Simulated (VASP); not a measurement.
In2Au: single point with PBEsol

Crystal: In2Au.

```
CELL_PARAMETERS angstrom
0.00000 3.27063 3.27063
3.27063 0.00000 3.27063
3.27063 3.27063 0.00000
ATOMIC_POSITIONS crystal
In 0.25000 0.25000 0.25000
In 0.75000 0.75000 0.75000
Au 0.00000 0.00000 0.00000
```

| Item | Value |
| --- | --- |
| Program | VASP 6.6.1 |
| Task | single point |
| Functional | PBEsol |
| Potentials or basis | VASP PAW PBE potentials, release 64 (In_d, Au) |
| Cutoff | 520 eV |
| k mesh | 12 × 12 × 12 |
| Occupations | fermi-dirac, width 0.15 eV |
| Spin | no spin polarisation |
| Dipole correction | no |
| Further INCAR settings | ALGO = Normal; EDIFF = 1e-06; NBANDS = 26 |

```yaml
Pressure: -0.1 GPa
```

Levels at points of the mesh, in eV from the Fermi level:
| k point | band 15 | band 16 | band 17 | band 18 | band 19 | band 20 | band 21 | band 22 | band 23 | band 24 |
| --- | --- | --- | --- | --- | --- | --- | --- | --- | --- | --- |
| (0.00, 0.00, 0.00) | -4.75 | -4.75 | 0.17 | 3.01 | 3.01 | 3.01 | 3.67 | 3.67 | 3.67 | 4.02 |
| (0.50, 0.00, 0.00) | -4.76 | -4.76 | -4.66 | 0.82 | 0.82 | 1.62 | 2.69 | 3.55 | 3.55 | 8.92 |
| (0.50, 0.50, 0.00) | -4.93 | -4.78 | -4.25 | -1.89 | -1.89 | -0.36 | 2.34 | 8.86 | 8.86 | 9.89 |

Run time: 120 s on 1 thread of Intel(R) Xeon(R) Platinum 8375C CPU @ 2.90GHz (Ice Lake), with other jobs on the host, peak memory 0.28 GiB.

Caveat: the PAW data sets were made with another functional, which shifts forces and pressure a little; spin-orbit coupling is left out, which moves the levels of the heavy elements.
